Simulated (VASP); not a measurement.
# Fe2B (I4/mcm) in VASP: single point with PBEsol

Aim: the single point of Fe2B with PBEsol.

Program: VASP 6.6.1. These are calculated values, not measurements. Logs are shortened: lines on timing, memory, paths and dates and some standing lists are left out, and cuts for length are marked.

## Step 1: The cell of the first run

Symmetry: I4/mcm, No. 140, tetragonal system. Conventional cell: a = 4.983 Å, b = 4.983 Å, c = 4.156 Å, α = 90.00°, β = 90.00°, γ = 90.00°. Within 2.8 Å of Fe (site symmetry m2m) lie 4 B at 2.13 Å and 11 Fe at 2.33 to 2.65 Å. Within 2.8 Å of B (site symmetry 422) lie 2 B at 2.08 Å and 8 Fe at 2.13 Å.

## Step 2: Single point, PBEsol, collinear spin, ferromagnetic start

File INCAR:

```
SYSTEM = Fe2B
PREC     = Accurate       ! precision mode
ENCUT    = 520            ! plane-wave cutoff, eV
EDIFF    = 1E-6           ! SCF threshold, eV
ISMEAR   = 0              ! smearing method
SIGMA    = 0.1            ! smearing width, eV
LREAL    = .False.        ! projectors in reciprocal space
LASPH    = .True.         ! aspherical terms in the spheres
NELM     = 150            ! most SCF steps
ALGO     = Normal         ! electronic algorithm
ISIF     = 2              ! what is computed and relaxed
LWAVE    = .False.        ! write WAVECAR
LCHARG   = .False.        ! write CHGCAR
ISPIN    = 2              ! spin polarisation
MAGMOM   = 1.84 1.84 1.84 1.84 0 0 ! initial moments
LORBIT   = 11             ! projections on sites
LMAXMIX  = 4              ! l up to which the mixer works
GGA      = PS             ! functional
NBANDS   = 32             ! bands
```

File KPOINTS:

```
Automatic mesh
0
Gamma
  12 12 12
  0 0 0
```

File POSCAR:

```
Fe2B
1.0
   -2.4914196145      2.4914196145      2.0781985614
    2.4914196145     -2.4914196145      2.0781985614
    2.4914196145      2.4914196145     -2.0781985614
Fe B
4 2
Direct
    0.1654242134      0.6654242134      0.8308484269
    0.3345757866      0.1654242134      0.5000000000
    0.8345757866      0.3345757866      0.1691515731
    0.6654242134      0.8345757866      0.5000000000
    0.7500000000      0.7500000000      0.0000000000
    0.2500000000      0.2500000000      0.0000000000
```

Potentials or basis: VASP PAW PBE potentials, release 64 (Fe, B).

Launch:

```console
> cat potpaw_PBE.64/Fe/POTCAR potpaw_PBE.64/B/POTCAR > POTCAR
> mpirun -np 1 vasp_std > vasp.out
```

OUTCAR:

```text
SYSTEM = Fe2B
   PREC = Accurate
   ENCUT = 520
   EDIFF = 1E-6
   ISMEAR = 0
   LREAL = .False.
   LASPH = .True.
   NELM = 150
   ISIF = 2
   ISPIN = 2
   LORBIT = 11
   GGA = PS

 ion  position               nearest neighbor table
   1  0.165  0.665  0.831-   5 2.13   6 2.13   5 2.13   6 2.13   3 2.33   3 2.40   3 2.40   2 2.63
                             4 2.63   2 2.63   4 2.63   2 2.65   4 2.65   4 2.65   2 2.65
   2  0.335  0.165  0.500-   5 2.13   6 2.13   6 2.13   5 2.13   4 2.33   4 2.40   4 2.40   3 2.63
                             1 2.63   1 2.63   3 2.63   1 2.65   3 2.65   1 2.65   3 2.65
   3  0.835  0.335  0.169-   5 2.13   6 2.13   5 2.13   6 2.13   1 2.33   1 2.40   1 2.40   2 2.63
                             4 2.63   4 2.63   2 2.63   2 2.65   4 2.65   2 2.65   4 2.65
   4  0.665  0.835  0.500-   6 2.13   5 2.13   5 2.13   6 2.13   2 2.33   2 2.40   2 2.40   3 2.63
                             1 2.63   1 2.63   3 2.63   1 2.65   3 2.65   3 2.65   1 2.65
   5  0.750  0.750  0.000-   6 2.08   6 2.08   1 2.13   3 2.13   2 2.13   4 2.13   2 2.13   4 2.13
                             1 2.13   3 2.13
   6  0.250  0.250  0.000-   5 2.08   5 2.08   1 2.13   3 2.13   2 2.13   2 2.13   4 2.13   4 2.13
                             3 2.13   1 2.13

  LATTYP: Found a body centered tetragonal cell.
 ALAT       =     4.9828392290
 C/A-ratio  =     0.8341423297

  Lattice vectors:

 A1 = (  -2.4914196145,   2.4914196145,   2.0781985614)
 A2 = (   2.4914196145,  -2.4914196145,   2.0781985614)
 A3 = (   2.4914196145,   2.4914196145,  -2.0781985614)

Analysis of symmetry for initial positions (statically):
=====================================================================
 Subroutine PRICEL returns:
 Original cell was already a primitive cell.

 Routine SETGRP: Setting up the symmetry group for a
 body centered tetragonal supercell.

 Subroutine GETGRP returns: Found 16 space group operations
 (whereof  8 operations were pure point group operations)
 out of a pool of 16 trial point group operations.

The static configuration has the point symmetry C_4h.
 The point group associated with its full space group is D_4h.

Analysis of symmetry for dynamics (positions and initial velocities):
=====================================================================
 Subroutine PRICEL returns:
 Original cell was already a primitive cell.

 Routine SETGRP: Setting up the symmetry group for a
 body centered tetragonal supercell.

 Subroutine GETGRP returns: Found 16 space group operations
 (whereof  8 operations were pure point group operations)
 out of a pool of 16 trial point group operations.

The dynamic configuration has the point symmetry C_4h.
 The point group associated with its full space group is D_4h.

Analysis of structural, dynamic, and magnetic symmetry:
=====================================================================
 Subroutine PRICEL returns:
 Original cell was already a primitive cell.

 Routine SETGRP: Setting up the symmetry group for a
 body centered tetragonal supercell.

 Subroutine GETGRP returns: Found 16 space group operations
 (whereof  8 operations were pure point group operations)
 out of a pool of 16 trial point group operations.

The overall configuration has the point symmetry C_4h.
 The point group associated with its full space group is D_4h.

 Subroutine INISYM returns: Found 16 space group operations
 (whereof  8 operations are pure point group operations),
 and found     1 'primitive' translations

----------------------------------------------------------------------------------------

                                     Primitive cell

  volume of cell :      51.5989

  direct lattice vectors                    reciprocal lattice vectors
    -2.491419614  2.491419614  2.078198561     0.000000000  0.200688795  0.240592987
     2.491419614 -2.491419614  2.078198561     0.200688795  0.000000000  0.240592987
     2.491419614  2.491419614 -2.078198561     0.200688795  0.200688795  0.000000000

  length of vectors
     4.090629860  4.090629860  4.090629860     0.313306524  0.313306524  0.283816816

  position of ions in fractional coordinates (direct lattice)
     0.165424213  0.665424213  0.830848427
     0.334575787  0.165424213  0.500000000
     0.834575787  0.334575787  0.169151573
     0.665424213  0.834575787  0.500000000
     0.750000000  0.750000000  0.000000000
     0.250000000  0.250000000  0.000000000

  ion indices of the primitive-cell ions
[... 63 lines left out ...]
   total plane-waves  NPLWV =  27000
   dimension x,y,z NGX =    30 NGY =   30 NGZ =   30
   dimension x,y,z NGXF=    60 NGYF=   60 NGZF=   60
   ions per type =               4   2
   NGX,Y,Z   is equivalent  to a cutoff of  12.19, 12.19, 12.19 a.u.
   NGXF,Y,Z  is equivalent  to a cutoff of  24.38, 24.38, 24.38 a.u.
 SYSTEM =  Fe2B
   PREC   = accura    normal or accurate (medium, high low for compatibility)
   ISTART =      0    job   : 0-new  1-cont  2-samecut
   ICHARG =      2    charge: 1-file 2-atom 10-const
   ISPIN  =      2    spin polarized calculation?
   LNONCOLLINEAR =      F non collinear calculations
   LSORBIT =      F    spin-orbit coupling
   LASPH  =      T    aspherical Exc in radial PAW
   ENCUT  =  520.0 eV  38.22 Ry    6.18 a.u.   7.61  7.61  7.61*2*pi/ulx,y,z
   NELM   =    150;   NELMIN=  2; NELMDL= -5     # of ELM steps
   EDIFF  = 0.1E-05   stopping-criterion for ELM
   LREAL  =      F    real-space projection
   EDIFFG = 0.1E-04   stopping-criterion for IOM
   NSW    =      0    number of steps for IOM
   IBRION =     -1    ionic relax: 0-MD 1-quasi-New 2-CG
   NFREE  =      0    steps in history (QN), initial steepest desc. (CG)
   ISIF   =      2    stress and relaxation
   ISYM   =      2    0-nonsym 1-usesym 2-fastsym
   POTIM  = 0.5000    time-step for ionic-motion
   TEBEG  =    0.0;   TEEND  =   0.0 temperature during run
   PSTRESS=    0.0 pullay stress
   NELECT =      38.0000    total number of electrons
   NUPDOWN=      -1.0000    fix difference up-down
   EMIN   =  10.00;   EMAX   =-10.00  energy-range for DOS
   EFERMI =   0.00;   METHOD = LEGACY
   ISMEAR =     0;   SIGMA  =   0.10  broadening in eV -4-tet -1-fermi 0-gaus
   EFERMI_NEDOS =   21; number of points for ismear=-14 and -15
   IALGO  =     38    algorithm
   IMIX   =      4    mixing-type and parameters
     AMIX     =   0.40;   BMIX     =  1.00
     AMIX_MAG =   1.60;   BMIX_MAG =  1.00
  volume/ion in A,a.u.               =       8.60        58.03
  Fermi-wavevector in a.u.,A,eV,Ry     =   1.478390  2.793753 29.737408  2.185638
  Thomas-Fermi vector in A             =   2.592677
   LORBIT       =     11    0 simple, 1 ext, 2 COOP (PROOUT), +10 PAW based schemes
   GGA     = PS    functional components
   LHFCALC =     F    Hartree Fock is set to
   AEXX    =    0.0000 exact exchange contribution
   IVDW    =     0    specifies the selected vdW correction
   LEPSILON=     F    determine dielectric tensor
   LRPA    =     F    only Hartree local field effects (RPA)
 spin polarized calculation
 Gauss-broadening in eV      SIGMA  =   0.10
  energy-cutoff  :      520.00
  volume of cell :       51.60
 maximum number of plane-waves:      1408
   NGX = 15   NGY = 15   NGZ = 15

 number of electron      38.0000015 magnetization       6.5115995

 Free energy of the ion-electron system (eV)
  ---------------------------------------------------
  ext. energy  EPLUGINS =         0.00000000
  ---------------------------------------------------
  free energy    TOTEN  =       -52.01864289 eV

  energy without entropy =      -51.99315886  energy(sigma->0) =      -52.00590088

 E-fermi :   7.5588     XC(G=0): -13.8099

 val. band max:        7.5572682224   @ k =  -0.3333   0.5000   0.3333
 cond. band min:       7.5608476414   @ k =   0.2500   0.1667   0.1667
 fundamental gap:      0.0035794189
 Fermi energy:         7.5588380788

 spin component 1

 k-point     1 :       0.0000    0.0000    0.0000
  band No.  band energies     occupation
      1      -4.9625      1.00000
      2       0.7186      1.00000
      3       2.3533      1.00000
      4       2.4251      1.00000
      5       2.7741      1.00000
      6       2.7741      1.00000
[... 805 lines left out ...]
     30      16.5714      0.00000
     31      17.5551      0.00000

 [... further k-points ...]

 spin component 2

 k-point     1 :       0.0000    0.0000    0.0000
  band No.  band energies     occupation
      1      -4.9140      1.00000
      2       1.3856      1.00000
      3       2.5364      1.00000
      4       3.1640      1.00000
      5       3.3550      1.00000
      6       3.3550      1.00000
[... 805 lines left out ...]
     30      16.9973      0.00000
     31      17.7810      0.00000

 [... further k-points ...]

 [bands above 31 left out]

------------------------ aborting loop because EDIFF is reached ----------------------------------------

  FORCE on cell =-STRESS in cart. coord.  units (eV):
  Direction    XX          YY          ZZ          XY          YZ          ZX
  --------------------------------------------------------------------------------------
  -------------------------------------------------------------------------------------
  Total        0.1772811      0.1772811      0.1651441      0.0000000     -0.0000000      0.0000000
  in kB        5.5046811      5.5046811      5.1278216      0.0000000     -0.0000000      0.0000000
  external PRESSURE =       5.3790612 kB  Pullay stress =       0.0000000 kB

 VOLUME and BASIS-vectors are now :
 -----------------------------------------------------------------------------
  energy-cutoff  :      520.00
  volume of cell :       51.60
      direct lattice vectors                 reciprocal lattice vectors
    -2.491419614  2.491419614  2.078198561     0.000000000  0.200688795  0.240592987
     2.491419614 -2.491419614  2.078198561     0.200688795  0.000000000  0.240592987
     2.491419614  2.491419614 -2.078198561     0.200688795  0.200688795  0.000000000

 POSITION                                       TOTAL-FORCE (eV/Angst)
 -----------------------------------------------------------------------------------
      3.31570      0.82428     -0.00000        -0.026289     -0.026289      0.000000
      0.82428      1.66714      0.00000        -0.026289      0.026289     -0.000000
     -0.82428      1.66714      2.07820         0.026289      0.026289     -0.000000
      1.66714      0.82428      2.07820         0.026289     -0.026289     -0.000000
      0.00000      0.00000      3.11730         0.000000      0.000000     -0.000000
      0.00000      0.00000      1.03910         0.000000     -0.000000     -0.000000
 -----------------------------------------------------------------------------------
    total drift:                                0.000000      0.000000     -0.000000

  FREE ENERGIE OF THE ION-ELECTRON SYSTEM (eV)
  ---------------------------------------------------
  free  energy   TOTEN  =       -52.0186428901 eV

  energy  without entropy=      -51.9931588620  energy(sigma->0) =      -52.00590088

 total charge

# of ion       s       p       d       tot
------------------------------------------
    1        0.496   0.713   6.411   7.620
    2        0.496   0.713   6.411   7.620
    3        0.496   0.713   6.411   7.620
    4        0.496   0.713   6.411   7.620
    5        0.686   1.175   0.000   1.862
    6        0.686   1.175   0.000   1.862
--------------------------------------------------
tot          3.358   5.202  25.643  34.203

 magnetization (x)

# of ion       s       p       d       tot
------------------------------------------
    1       -0.004  -0.026   1.698   1.668
    2       -0.004  -0.026   1.698   1.668
    3       -0.004  -0.026   1.698   1.668
    4       -0.004  -0.026   1.698   1.668
    5       -0.022  -0.079   0.000  -0.102
    6       -0.022  -0.079   0.000  -0.102
--------------------------------------------------
tot         -0.060  -0.262   6.792   6.470
```

Wall time 13 min (1 thread of AMD EPYC 7R43 (Zen 3), shared host); peak memory 0.42 GiB.

What came out:

```
Free energy                                           : -52.0186 eV
Pressure                                              : 0.5 GPa
Largest force                                         : 0.037 eV/Å
Net moment                                            : 6.51 μB per cell
Site moments                                          : Fe +1.67; B -0.10 μB
Valence electrons inside the program's atomic spheres : Fe 7.62; B 1.86
```

Forces on the atoms (eV/Å):
```
Fe  -0.026 -0.026  0.000
Fe  -0.026  0.026  0.000
Fe   0.026  0.026  0.000
Fe   0.026 -0.026  0.000
B    0.000  0.000  0.000
B    0.000  0.000  0.000
```

Caveat: the PAW data sets were made with another functional, which shifts forces and pressure a little.
